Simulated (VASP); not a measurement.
**HfTe3 under strain**

Aim: follow the pressure of HfTe3 through compression, expansion and shear. All runs use PBEsol. Left out of this account: 1 further run (fields: a reference on another mesh). The start is a computed cell from the Materials Project.

Method: PBEsol; plane waves and PAW (Hf_pv, Te), in VASP 6.6.1.

Most raw output is cut from this account.

## Step 1: The structure

The structure is monoclinic, space group P2_1/m (No. 11). The conventional cell has a = 5.947 Å, b = 3.985 Å, c = 10.419 Å, α = 90.00°, β = 97.83°, γ = 90.00°. Nearest to Hf lie 8 Te at 2.93 to 3.19 Å. Te has 1 Te at 2.77 Å and 2 Hf at 2.95 Å nearest. Nearest to Te lie 4 Hf at 2.93 to 3.19 Å. Nearest to Te lie 1 Te at 2.77 Å and 2 Hf at 2.97 Å. Farther neighbours and most contacts between anions are not listed.

## Step 2: Bands, cell as listed

Levels along the symmetry lines show where the bands peak and cross; KPOINTS_OPT computes them in the converged potential. PBEsol restores the gradient expansion of exchange and is tuned for the cells of solids.

The input, INCAR:

```
SYSTEM = HfTe3
PREC = Accurate
ENCUT = 400
EDIFF = 1E-06
NELM = 100
ISMEAR = -1
SIGMA = 0.05
LREAL = .FALSE.
ALGO = Normal
GGA = PS
NBANDS = 48
LASPH = .TRUE.
LORBIT = 11
LWAVE = .FALSE.
LCHARG = .FALSE.
KPAR = 8
```

The input, POSCAR:

```
HfTe3
1.0
    5.9467529013      0.0000000000      0.0000000000
    0.0000000000      3.9845076400      0.0000000000
   -1.4191061618      0.0000000000     10.3215976406
Hf Te
2 6
Direct
    0.2872549200      0.7500000000      0.1590253700
    0.7127450800      0.2500000000      0.8409746300
    0.4386488800      0.7500000000      0.6799736000
    0.5613511200      0.2500000000      0.3200264000
    0.7626237900      0.7500000000      0.0495296300
    0.2373762100      0.2500000000      0.9504703700
    0.9023559000      0.7500000000      0.6733292700
    0.0976441000      0.2500000000      0.3266707300
```

The input, KPOINTS:

```
Automatic mesh
0
Gamma
5 8 3
0 0 0
```

The input, KPOINTS_OPT:

```
Line mode
12
Line-mode
Reciprocal
  0.00000000   0.00000000   0.00000000 GAMMA
  0.00000000   0.00000000   0.50000000 Y

  0.00000000   0.00000000   0.50000000 Y
 -0.46984471   0.00000000   0.61212161 H

 -0.46984471   0.00000000   0.61212161 H
 -0.50000000   0.00000000   0.50000000 C

 -0.50000000   0.00000000   0.50000000 C
 -0.50000000   0.50000000   0.50000000 E

 -0.50000000   0.50000000   0.50000000 E
 -0.53015529   0.50000000   0.38787839 M1

 -0.53015529   0.50000000   0.38787839 M1
 -0.50000000   0.50000000   0.00000000 A

 -0.50000000   0.50000000   0.00000000 A
 -0.50000000   0.00000000   0.00000000 X

 -0.50000000   0.00000000   0.00000000 X
 -0.53015529   0.00000000   0.38787839 H1

 -0.46984471   0.50000000   0.61212161 M
  0.00000000   0.50000000   0.50000000 D

  0.00000000   0.50000000   0.50000000 D
  0.00000000   0.50000000   0.00000000 Z

  0.00000000   0.00000000   0.50000000 Y
  0.00000000   0.50000000   0.50000000 D
```

PAW data sets: Hf_pv and Te (PBE family, release 64).

Started as:

```bash
> mpirun -np 8 vasp_std
```

Elapsed: 1.9 min, on 8 MPI ranks of Intel Xeon 6975P-C (Granite Rapids), shared host; peak memory 4.7 GiB; 12 min of CPU time.

The k-mesh is coarse for a metal. Spin-orbit coupling is off here; with elements this heavy it splits and shifts levels by tenths of an eV or more. Harder data sets than Hf_pv exist (the GW ones), and pressures, volumes and forces can shift noticeably with them. The PAW data sets were made with PBE, which is usual practice but a small mismatch for other functionals. At this level the cell is under a tension of 2.3 GPa, so at these settings it is away from equilibrium.

This step gave:

```
SCF cycles              : 14
electrons               : 56
bands                   : 48
irreducible k-points    : 40
symmetry operations     : 4
free energy (TOTEN)     : -47.03 eV
energy at zero smearing : -47.02 eV
Fermi energy            : 5.650 eV
pressure                : -2.310 GPa
metallic                : yes
```

Electronic bands along the path, in eV, zero at the Fermi level; # counts the bands kept:

```tsv
point	#15	#16	#17	#18	#19	#20	#21	#22
Γ	0.02	0.16	0.31	0.71	1.90	2.17	2.31	2.83
0.55 of the way	0.00	0.07	0.11	0.84	2.04	2.21	2.28	2.78
Y	-0.05	0.04	0.07	0.87	2.13	2.21	2.29	2.76
0.55 of the way	-0.49	-0.11	0.24	0.96	1.25	1.39	2.16	2.20
H	-0.40	-0.40	-0.24	-0.16	0.70	0.85	1.63	1.73
0.55 of the way	-0.41	-0.40	-0.26	-0.21	0.73	0.82	1.63	1.73
C	-0.42	-0.41	-0.27	-0.23	0.74	0.81	1.64	1.73
0.45 of the way	-1.05	-1.02	-0.29	-0.26	1.70	1.76	1.81	1.88
E	-1.43	-1.43	-0.26	-0.26	1.96	1.96	2.23	2.23
0.45 of the way	-1.43	-1.43	-0.25	-0.25	1.95	1.95	2.23	2.23
M1	-1.44	-1.44	-0.20	-0.20	1.92	1.92	2.23	2.23
0.45 of the way	-1.51	-1.51	-0.25	-0.25	1.87	1.87	2.19	2.19
A	-1.62	-1.62	-0.28	-0.28	1.86	1.86	2.13	2.13
0.45 of the way	-1.12	-1.09	-0.30	-0.16	1.70	1.85	1.92	1.94
X	-0.37	-0.29	-0.09	0.00	0.74	0.80	1.52	1.67
0.45 of the way	-0.39	-0.31	-0.16	-0.03	0.72	0.83	1.54	1.70
H1	-0.40	-0.40	-0.24	-0.16	0.70	0.85	1.63	1.73
jump to M	-1.44	-1.44	-0.20	-0.20	1.92	1.92	2.23	2.23
0.45 of the way	-1.56	-1.56	1.65	1.65	1.79	1.79	2.31	2.31
D	-1.23	-1.23	1.80	1.80	2.25	2.25	2.67	2.67
0.55 of the way	-1.23	-1.23	1.79	1.79	2.21	2.21	2.64	2.64
Z	-1.24	-1.24	1.78	1.78	2.18	2.18	2.62	2.62
jump to Y	-0.05	0.04	0.07	0.87	2.13	2.21	2.29	2.76
0.45 of the way	-1.04	-0.77	1.12	1.87	2.07	2.20	2.39	2.60
D	-1.23	-1.23	1.80	1.80	2.25	2.25	2.67	2.67
```

Of the projections kept (Hf, Te), the largest for each band there; the rest of the weight can lie on other orbitals:

```tsv
point	#15	#16	#17	#18	#19	#20	#21	#22
Γ	Te 0.63	Te 0.83	Hf 0.58	Hf 0.85	Hf 0.77	Hf 0.69	Hf 0.84	Hf 0.68
Y	Hf 0.62	Hf 0.58	Te 0.81	Hf 0.78	Hf 0.81	Hf 0.64	Hf 0.88	Hf 0.68
H	Te 0.79	Te 0.79	Te 0.88	Te 0.86	Hf 0.81	Hf 0.80	Hf 0.78	Hf 0.77
C	Te 0.81	Te 0.77	Te 0.87	Te 0.87	Hf 0.82	Hf 0.79	Hf 0.77	Hf 0.77
E	Te 0.84	Te 0.84	Te 0.87	Te 0.87	Hf 0.83	Hf 0.83	Hf 0.92	Hf 0.92
M1	Te 0.79	Te 0.79	Te 0.88	Te 0.88	Hf 0.82	Hf 0.82	Hf 0.92	Hf 0.92
```

Force by atom:

```tsv
atom	x (eV/Å)	y (eV/Å)	z (eV/Å)	size
Hf1	-0.007	0.000	0.156	0.156
Hf2	0.007	0.000	-0.156	0.156
Te3	-0.231	0.000	0.155	0.278
Te4	0.231	0.000	-0.155	0.278
Te5	-0.009	0.000	0.119	0.119
Te6	0.009	0.000	-0.119	0.119
Te7	0.218	0.000	0.178	0.281
Te8	-0.218	0.000	-0.178	0.281
```

There is no gap at this level.

## Step 3: Bands, volume times 1.04

The cell is expanded evenly, with fractional positions held.

INCAR is that of step 2.

Edit POSCAR of step 2 so:

```diff
@@ -2,5 +2,5 @@
 1.0
-    5.9467529013      0.0000000000      0.0000000000
-    0.0000000000      3.9845076400      0.0000000000
-   -1.4191061618      0.0000000000     10.3215976406
+    6.0250086241      0.0000000000      0.0000000000
+    0.0000000000      4.0369413851      0.0000000000
+   -1.4377807528      0.0000000000     10.4574237120
 Hf Te
```

KPOINTS is that of step 2.

KPOINTS_OPT is that of step 2.

Started as:

```bash
> mpirun -np 8 vasp_std
```

Run time: 88 s. Hardware: 8 MPI ranks; peak memory 4.8 GiB; 9.7 min of CPU time.

This step gave:

| Property | Result |
| --- | --- |
| free energy (TOTEN) | -46.83 eV |
| energy at zero smearing | -46.82 eV |
| Fermi energy | 5.212 eV |
| pressure | -4.411 GPa |

Electronic bands along the path, in eV, zero at the Fermi level; # counts the bands kept:

```tsv
point	#15	#16	#17	#18	#19	#20	#21	#22
Γ	0.03	0.14	0.35	0.75	1.82	2.11	2.24	2.78
0.45 of the way	0.02	0.10	0.17	0.84	1.94	2.14	2.21	2.75
Y	-0.01	0.06	0.10	0.87	2.07	2.15	2.21	2.72
0.45 of the way	-0.48	-0.06	0.24	1.00	1.46	1.65	2.26	2.33
H	-0.39	-0.38	-0.23	-0.14	0.73	0.87	1.61	1.70
0.55 of the way	-0.40	-0.39	-0.25	-0.19	0.76	0.84	1.62	1.71
C	-0.40	-0.39	-0.25	-0.21	0.77	0.83	1.62	1.71
0.45 of the way	-1.01	-0.98	-0.28	-0.25	1.69	1.75	1.79	1.85
E	-1.38	-1.38	-0.25	-0.25	1.94	1.94	2.17	2.17
0.55 of the way	-1.38	-1.38	-0.23	-0.23	1.93	1.93	2.17	2.17
M1	-1.38	-1.38	-0.20	-0.20	1.90	1.90	2.18	2.18
0.55 of the way	-1.46	-1.46	-0.25	-0.25	1.85	1.85	2.13	2.13
A	-1.54	-1.54	-0.26	-0.26	1.85	1.85	2.09	2.09
0.45 of the way	-1.07	-1.04	-0.29	-0.16	1.69	1.83	1.89	1.91
X	-0.36	-0.28	-0.10	-0.01	0.78	0.83	1.50	1.64
0.55 of the way	-0.38	-0.32	-0.16	-0.06	0.75	0.86	1.54	1.68
H1	-0.39	-0.38	-0.23	-0.14	0.73	0.87	1.61	1.70
jump to M	-1.38	-1.38	-0.20	-0.20	1.90	1.90	2.18	2.18
0.45 of the way	-1.48	-1.48	1.62	1.62	1.73	1.73	2.25	2.25
D	-1.17	-1.17	1.77	1.77	2.20	2.20	2.61	2.61
0.45 of the way	-1.17	-1.17	1.77	1.77	2.17	2.17	2.59	2.59
Z	-1.17	-1.17	1.77	1.77	2.13	2.13	2.55	2.55
jump to Y	-0.01	0.06	0.10	0.87	2.07	2.15	2.21	2.72
0.55 of the way	-1.03	-0.97	1.40	1.74	1.93	2.22	2.42	2.56
D	-1.17	-1.17	1.77	1.77	2.20	2.20	2.61	2.61
```

Of the projections kept (Hf, Te), the largest for each band there; the rest of the weight can lie on other orbitals:

```tsv
point	#15	#16	#17	#18	#19	#20	#21	#22
Γ	Te 0.64	Te 0.83	Hf 0.62	Hf 0.86	Hf 0.78	Hf 0.71	Hf 0.84	Hf 0.69
Y	Te 0.57	Te 0.81	Hf 0.79	Hf 0.80	Hf 0.82	Hf 0.66	Hf 0.88	Hf 0.69
H	Te 0.79	Te 0.79	Te 0.89	Te 0.87	Hf 0.83	Hf 0.81	Hf 0.79	Hf 0.78
C	Te 0.81	Te 0.77	Te 0.88	Te 0.88	Hf 0.84	Hf 0.80	Hf 0.78	Hf 0.79
E	Te 0.82	Te 0.82	Te 0.88	Te 0.88	Hf 0.84	Hf 0.84	Hf 0.92	Hf 0.92
M1	Te 0.77	Te 0.77	Te 0.88	Te 0.88	Hf 0.83	Hf 0.83	Hf 0.93	Hf 0.93
```

Force by atom:

```tsv
atom	x (eV/Å)	y (eV/Å)	z (eV/Å)	size
Hf1	0.000	0.000	0.175	0.175
Hf2	0.000	0.000	-0.175	0.175
Te3	0.090	0.000	0.365	0.376
Te4	-0.090	0.000	-0.365	0.376
Te5	-0.003	0.000	-0.081	0.081
Te6	0.003	0.000	0.081	0.081
Te7	-0.091	0.000	0.395	0.406
Te8	0.091	0.000	-0.395	0.406
```

 The pressure is -4.41 GPa.

Between step 2 and this run (cell volume +4.0 %) the value for the pressure moves from -2.31 GPa to -4.41 GPa.

## Step 4: Bands, volume times 1.08

INCAR is that of step 3.

Edit POSCAR of step 3 so:

```diff
@@ -2,5 +2,5 @@
 1.0
-    6.0250086241      0.0000000000      0.0000000000
-    0.0000000000      4.0369413851      0.0000000000
-   -1.4377807528      0.0000000000     10.4574237120
+    6.1012826532      0.0000000000      0.0000000000
+    0.0000000000      4.0880473342      0.0000000000
+   -1.4559824415      0.0000000000     10.5898102180
 Hf Te
```

KPOINTS is that of step 3.

KPOINTS_OPT is that of step 3.

Started as:

```bash
> mpirun -np 8 vasp_std
```

Run time: 88 s. Hardware: 8 MPI ranks; peak memory 4.8 GiB; 10 min of CPU time.

This step gave:

```yaml
free_energy_toten: -46.51 eV
energy_at_zero_smearing: -46.49 eV
fermi_energy: 4.801 eV
pressure: -6.102 GPa
```

The electronic bands at the labelled points (eV, zero at the Fermi level; # counts the bands kept):

```tsv
point	#15	#16	#17	#18	#19	#20	#21	#22
Γ	0.05	0.12	0.39	0.79	1.75	2.05	2.17	2.74
0.45 of the way	0.04	0.09	0.25	0.85	1.88	2.08	2.14	2.70
Y	0.02	0.05	0.18	0.87	2.01	2.09	2.14	2.67
0.55 of the way	-0.44	-0.10	0.37	0.94	1.23	1.34	2.02	2.07
H	-0.37	-0.36	-0.21	-0.12	0.77	0.89	1.59	1.68
0.45 of the way	-0.38	-0.37	-0.23	-0.16	0.79	0.87	1.60	1.68
C	-0.38	-0.37	-0.23	-0.19	0.80	0.85	1.61	1.68
0.45 of the way	-0.96	-0.94	-0.26	-0.24	1.68	1.73	1.76	1.82
E	-1.32	-1.32	-0.24	-0.24	1.93	1.93	2.12	2.12
0.45 of the way	-1.32	-1.32	-0.23	-0.23	1.92	1.92	2.12	2.12
M1	-1.32	-1.32	-0.18	-0.18	1.88	1.88	2.13	2.13
0.45 of the way	-1.38	-1.38	-0.23	-0.23	1.84	1.84	2.10	2.10
A	-1.45	-1.45	-0.25	-0.25	1.83	1.83	2.05	2.05
0.45 of the way	-1.02	-0.99	-0.28	-0.15	1.69	1.81	1.86	1.88
X	-0.35	-0.27	-0.10	-0.01	0.81	0.86	1.49	1.62
0.45 of the way	-0.36	-0.29	-0.14	-0.04	0.79	0.88	1.51	1.65
H1	-0.37	-0.36	-0.21	-0.12	0.77	0.89	1.59	1.68
jump to M	-1.32	-1.32	-0.18	-0.18	1.88	1.88	2.13	2.13
0.45 of the way	-1.40	-1.40	1.57	1.57	1.69	1.69	2.20	2.20
D	-1.10	-1.10	1.74	1.74	2.16	2.16	2.57	2.57
0.55 of the way	-1.10	-1.10	1.75	1.75	2.12	2.12	2.53	2.53
Z	-1.10	-1.10	1.75	1.75	2.09	2.09	2.49	2.49
jump to Y	0.02	0.05	0.18	0.87	2.01	2.09	2.14	2.67
0.45 of the way	-0.93	-0.66	1.18	1.78	1.97	2.10	2.29	2.49
D	-1.10	-1.10	1.74	1.74	2.16	2.16	2.57	2.57
```

Of the projections kept (Hf, Te), the largest for each band there; the rest of the weight can lie on other orbitals:

```tsv
point	#15	#16	#17	#18	#19	#20	#21	#22
Γ	Te 0.65	Te 0.83	Hf 0.66	Hf 0.87	Hf 0.79	Hf 0.73	Hf 0.83	Hf 0.70
Y	Te 0.63	Te 0.81	Hf 0.86	Hf 0.81	Hf 0.83	Hf 0.67	Hf 0.88	Hf 0.69
H	Te 0.79	Te 0.80	Te 0.89	Te 0.89	Hf 0.84	Hf 0.83	Hf 0.81	Hf 0.79
C	Te 0.82	Te 0.78	Te 0.89	Te 0.89	Hf 0.86	Hf 0.82	Hf 0.80	Hf 0.80
E	Te 0.81	Te 0.81	Te 0.88	Te 0.88	Hf 0.85	Hf 0.85	Hf 0.93	Hf 0.93
M1	Te 0.76	Te 0.76	Te 0.89	Te 0.89	Hf 0.84	Hf 0.84	Hf 0.93	Hf 0.93
```

Force by atom:

```tsv
atom	x (eV/Å)	y (eV/Å)	z (eV/Å)	size
Hf1	0.006	0.000	0.188	0.188
Hf2	-0.006	0.000	-0.188	0.188
Te3	0.371	0.000	0.544	0.659
Te4	-0.371	0.000	-0.544	0.659
Te5	0.003	0.000	-0.256	0.256
Te6	-0.003	0.000	0.256	0.256
Te7	-0.362	0.000	0.580	0.684
Te8	0.362	0.000	-0.580	0.684
```

 The pressure is -6.10 GPa.

For the pressure, step 2 gave -2.31 GPa; this run, with cell volume +8.0 %, gives -6.10 GPa.

## Step 5: Bands, sheared, principal strains -2.4, -0.4, +2.8 %

The cell is sheared at fixed volume, which lowers its symmetry.

INCAR is that of step 4.

Edit POSCAR of step 4 so:

```diff
@@ -2,5 +2,5 @@
 1.0
-    6.1012826532      0.0000000000      0.0000000000
-    0.0000000000      4.0880473342      0.0000000000
-   -1.4559824415      0.0000000000     10.5898102180
+    5.9995020000     -0.1060280000      0.0215820000
+   -0.0710420000      4.0315550000      0.0290480000
+   -1.3942360000      0.1005490000     10.1101420000
 Hf Te
```

KPOINTS is that of step 4.

The input, KPOINTS_OPT:

```
Line mode
12
Line-mode
Reciprocal
  0.00000000   0.00000000   0.50000000 X
  0.00000000   0.00000000   0.00000000 GAMMA

  0.00000000   0.00000000   0.00000000 GAMMA
  0.00000000   0.50000000   0.00000000 Y

  0.00000000   0.50000000   0.50000000 L
  0.00000000   0.00000000   0.00000000 GAMMA

  0.00000000   0.00000000   0.00000000 GAMMA
 -0.50000000   0.00000000   0.00000000 Z

 -0.50000000   0.00000000   0.50000000 N
  0.00000000   0.00000000   0.00000000 GAMMA

  0.00000000   0.00000000   0.00000000 GAMMA
 -0.50000000   0.50000000   0.00000000 M

 -0.50000000   0.50000000   0.50000000 R
  0.00000000   0.00000000   0.00000000 GAMMA
```

Started as:

```bash
> mpirun -np 8 vasp_std
```

It took 84 s on 8 MPI ranks; peak memory 5.9 GiB; 9.8 min of CPU time.

The path and its labels are those of the sheared lattice, so a letter need not mean the same point as in the unstrained cell.

Numbers from this step:

```yaml
irreducible_k_points: 61
symmetry_operations: 2
free_energy_toten: -46.96 eV
energy_at_zero_smearing: -46.95 eV
fermi_energy: 5.583 eV
pressure: -2.421 GPa
```

Electronic bands along the path, in eV, zero at the Fermi level; # counts the bands kept:

```tsv
point	#13	#14	#15	#16	#17	#18	#19	#20
X	-0.71	-0.60	-0.14	0.09	0.22	0.97	2.10	2.10
0.45 of the way	-0.70	-0.60	-0.11	0.17	0.26	0.96	2.02	2.11
Γ	-0.67	-0.59	-0.07	0.27	0.47	0.87	1.87	2.10
0.45 of the way	-1.29	-0.97	-0.90	-0.68	1.34	1.57	2.13	2.25
Y	-1.99	-1.91	-1.22	-1.06	1.86	1.91	2.09	2.10
jump to L	-1.98	-1.94	-1.15	-1.14	1.84	1.90	2.18	2.19
0.45 of the way	-1.32	-1.11	-1.02	-0.91	1.49	1.79	2.05	2.25
Γ	-0.67	-0.59	-0.07	0.27	0.47	0.87	1.87	2.10
0.45 of the way	-0.57	-0.45	-0.36	-0.02	0.47	0.96	1.44	1.57
Z	-1.22	-1.11	-0.41	-0.34	0.04	0.14	0.86	0.89
jump to N	-1.48	-1.23	-0.48	-0.46	-0.16	-0.13	0.85	0.88
0.45 of the way	-0.81	-0.62	-0.54	-0.12	0.42	0.96	1.12	1.25
Γ	-0.67	-0.59	-0.07	0.27	0.47	0.87	1.87	2.10
0.45 of the way	-1.27	-1.18	-0.79	-0.58	1.48	1.56	1.62	2.02
M	-1.71	-1.57	-1.51	-1.46	-0.33	-0.18	1.81	1.97
jump to R	-1.78	-1.46	-1.37	-1.22	-0.28	-0.21	1.94	2.08
0.45 of the way	-1.35	-1.11	-0.99	-0.76	1.28	1.61	1.69	1.82
Γ	-0.67	-0.59	-0.07	0.27	0.47	0.87	1.87	2.10
```

Of the projections kept (Hf, Te), the largest for each band there; the rest of the weight can lie on other orbitals:

```tsv
point	#13	#14	#15	#16	#17	#18	#19	#20
X	Te 0.55	Te 0.58	Te 0.76	Hf 0.79	Te 0.66	Hf 0.77	Hf 0.82	Hf 0.66
Γ	Te 0.62	Te 0.56	Te 0.76	Te 0.71	Te 0.52	Hf 0.85	Hf 0.78	Hf 0.66
Y	Te 0.75	Te 0.76	Te 0.70	Te 0.69	Hf 0.82	Hf 0.82	Hf 0.90	Hf 0.91
L	Te 0.69	Te 0.69	Te 0.71	Te 0.69	Hf 0.84	Hf 0.84	Hf 0.92	Hf 0.93
Γ	Te 0.62	Te 0.56	Te 0.76	Te 0.71	Te 0.52	Hf 0.85	Hf 0.78	Hf 0.66
Z	Te 0.82	Te 0.80	Te 0.80	Te 0.77	Te 0.89	Te 0.88	Hf 0.84	Hf 0.80
```

Force by atom:

```tsv
atom	x (eV/Å)	y (eV/Å)	z (eV/Å)	size
Hf1	0.049	0.001	0.234	0.239
Hf2	-0.049	-0.001	-0.234	0.239
Te3	-0.026	0.031	0.101	0.108
Te4	0.026	-0.031	-0.101	0.108
Te5	-0.001	-0.093	0.204	0.224
Te6	0.001	0.093	-0.204	0.224
Te7	0.100	0.122	0.070	0.172
Te8	-0.100	-0.122	-0.070	0.172
```

 The pressure is -2.42 GPa, and the symmetry operations fall from 4 to 2.

## Step 6: Bands, volume times 0.96

The cell is compressed evenly, with fractional positions held.

INCAR is that of step 5.

Edit POSCAR of step 5 so:

```diff
@@ -2,5 +2,5 @@
 1.0
-    5.9995020000     -0.1060280000      0.0215820000
-   -0.0710420000      4.0315550000      0.0290480000
-   -1.3942360000      0.1005490000     10.1101420000
+    5.8663815233      0.0000000000      0.0000000000
+    0.0000000000      3.9306563408      0.0000000000
+   -1.3999267004      0.0000000000     10.1820994911
 Hf Te
```

KPOINTS is that of step 5.

The input, KPOINTS_OPT:

```
Line mode
12
Line-mode
Reciprocal
  0.00000000   0.00000000   0.00000000 GAMMA
  0.00000000   0.00000000   0.50000000 Y

  0.00000000   0.00000000   0.50000000 Y
 -0.46984471   0.00000000   0.61212161 H

 -0.46984471   0.00000000   0.61212161 H
 -0.50000000   0.00000000   0.50000000 C

 -0.50000000   0.00000000   0.50000000 C
 -0.50000000   0.50000000   0.50000000 E

 -0.50000000   0.50000000   0.50000000 E
 -0.53015529   0.50000000   0.38787839 M1

 -0.53015529   0.50000000   0.38787839 M1
 -0.50000000   0.50000000   0.00000000 A

 -0.50000000   0.50000000   0.00000000 A
 -0.50000000   0.00000000   0.00000000 X

 -0.50000000   0.00000000   0.00000000 X
 -0.53015529   0.00000000   0.38787839 H1

 -0.46984471   0.50000000   0.61212161 M
  0.00000000   0.50000000   0.50000000 D

  0.00000000   0.50000000   0.50000000 D
  0.00000000   0.50000000   0.00000000 Z

  0.00000000   0.00000000   0.50000000 Y
  0.00000000   0.50000000   0.50000000 D
```

Started as:

```bash
> mpirun -np 8 vasp_std
```

Run time: 82 s. Hardware: 8 MPI ranks; peak memory 4.5 GiB; 9.6 min of CPU time.

Numbers from this step:

| Quantity | Value |
| --- | --- |
| irreducible k-points | 40 |
| symmetry operations | 4 |
| free energy (TOTEN) | -47.10 eV |
| energy at zero smearing | -47.09 eV |
| Fermi energy | 6.118 eV |
| pressure | 0.2998 GPa |

The electronic bands at the labelled points (eV, zero at the Fermi level; # counts the bands kept):

```tsv
point	#15	#16	#17	#18	#19	#20	#21	#22
Γ	0.01	0.19	0.27	0.67	1.98	2.25	2.40	2.88
0.45 of the way	-0.02	0.03	0.15	0.82	2.08	2.28	2.38	2.84
Y	-0.13	0.00	0.09	0.87	2.19	2.28	2.38	2.80
0.55 of the way	-0.51	-0.10	0.17	0.97	1.26	1.41	2.25	2.28
H	-0.41	-0.40	-0.25	-0.18	0.67	0.83	1.65	1.75
0.45 of the way	-0.42	-0.41	-0.28	-0.23	0.70	0.81	1.65	1.76
C	-0.43	-0.42	-0.29	-0.25	0.71	0.79	1.66	1.76
0.45 of the way	-1.09	-1.05	-0.29	-0.26	1.71	1.78	1.85	1.92
E	-1.48	-1.48	-0.27	-0.27	1.98	1.98	2.29	2.29
0.45 of the way	-1.48	-1.48	-0.26	-0.26	1.97	1.97	2.29	2.29
M1	-1.49	-1.49	-0.21	-0.21	1.94	1.94	2.30	2.30
0.45 of the way	-1.56	-1.56	-0.26	-0.26	1.88	1.88	2.25	2.25
A	-1.66	-1.66	-0.29	-0.29	1.87	1.87	2.19	2.19
0.55 of the way	-1.08	-1.02	-0.30	-0.12	1.57	1.67	1.96	1.96
X	-0.37	-0.29	-0.07	0.01	0.70	0.78	1.54	1.71
0.45 of the way	-0.39	-0.32	-0.16	-0.02	0.69	0.81	1.57	1.73
H1	-0.41	-0.40	-0.25	-0.18	0.67	0.83	1.65	1.75
jump to M	-1.49	-1.49	-0.21	-0.21	1.94	1.94	2.30	2.30
0.45 of the way	-1.65	-1.65	1.67	1.67	1.86	1.86	2.37	2.37
D	-1.30	-1.30	1.82	1.82	2.30	2.30	2.73	2.73
0.55 of the way	-1.30	-1.30	1.80	1.80	2.27	2.27	2.71	2.71
Z	-1.30	-1.30	1.78	1.78	2.24	2.24	2.70	2.70
jump to Y	-0.13	0.00	0.09	0.87	2.19	2.28	2.38	2.80
0.45 of the way	-1.10	-0.83	1.08	1.92	2.12	2.24	2.46	2.66
D	-1.30	-1.30	1.82	1.82	2.30	2.30	2.73	2.73
```

Of the projections kept (Hf, Te), the largest for each band there; the rest of the weight can lie on other orbitals:

```tsv
point	#15	#16	#17	#18	#19	#20	#21	#22
Γ	Te 0.61	Te 0.83	Hf 0.53	Hf 0.84	Hf 0.76	Hf 0.67	Hf 0.84	Hf 0.67
Y	Hf 0.79	Te 0.55	Te 0.80	Hf 0.76	Hf 0.81	Hf 0.62	Hf 0.88	Hf 0.66
H	Te 0.80	Te 0.78	Te 0.88	Te 0.84	Hf 0.78	Hf 0.78	Hf 0.76	Hf 0.75
C	Te 0.81	Te 0.77	Te 0.86	Te 0.86	Hf 0.80	Hf 0.77	Hf 0.75	Hf 0.76
E	Te 0.85	Te 0.85	Te 0.86	Te 0.86	Hf 0.82	Hf 0.82	Hf 0.91	Hf 0.91
M1	Te 0.81	Te 0.81	Te 0.87	Te 0.87	Hf 0.81	Hf 0.81	Hf 0.91	Hf 0.91
```

Force by atom:

```tsv
atom	x (eV/Å)	y (eV/Å)	z (eV/Å)	size
Hf1	-0.017	0.000	0.130	0.131
Hf2	0.017	0.000	-0.130	0.131
Te3	-0.599	0.000	-0.093	0.606
Te4	0.599	0.000	0.093	0.606
Te5	-0.013	0.000	0.347	0.348
Te6	0.013	0.000	-0.347	0.348
Te7	0.571	0.000	-0.076	0.576
Te8	-0.571	0.000	0.076	0.576
```

 The pressure is 0.30 GPa.

Between step 2 and this run (cell volume -4.0 %) the value for the pressure moves from -2.31 GPa to 0.300 GPa.

[end of part 1 of 2]

[Lines on the potential files, build, host, timing and source positions are cut from VASP's logs without a mark.]

[Logs are printed without paths, hosts, clocks, repeated set-up lines and the standing remarks that a program may print on its own settings, such as how far it seeks lower states.]

[Hosts, paths, dates, database ids (printed as entryN), source tags and the programs' standing remarks are cut or masked in the printed files.]

[A measured line is paired with the nearest computed mode of its activity, which favours agreement.]

[In band tables of VASP the shares of atoms and orbitals are scaled to a sum of 1 inside the atoms' spheres.]
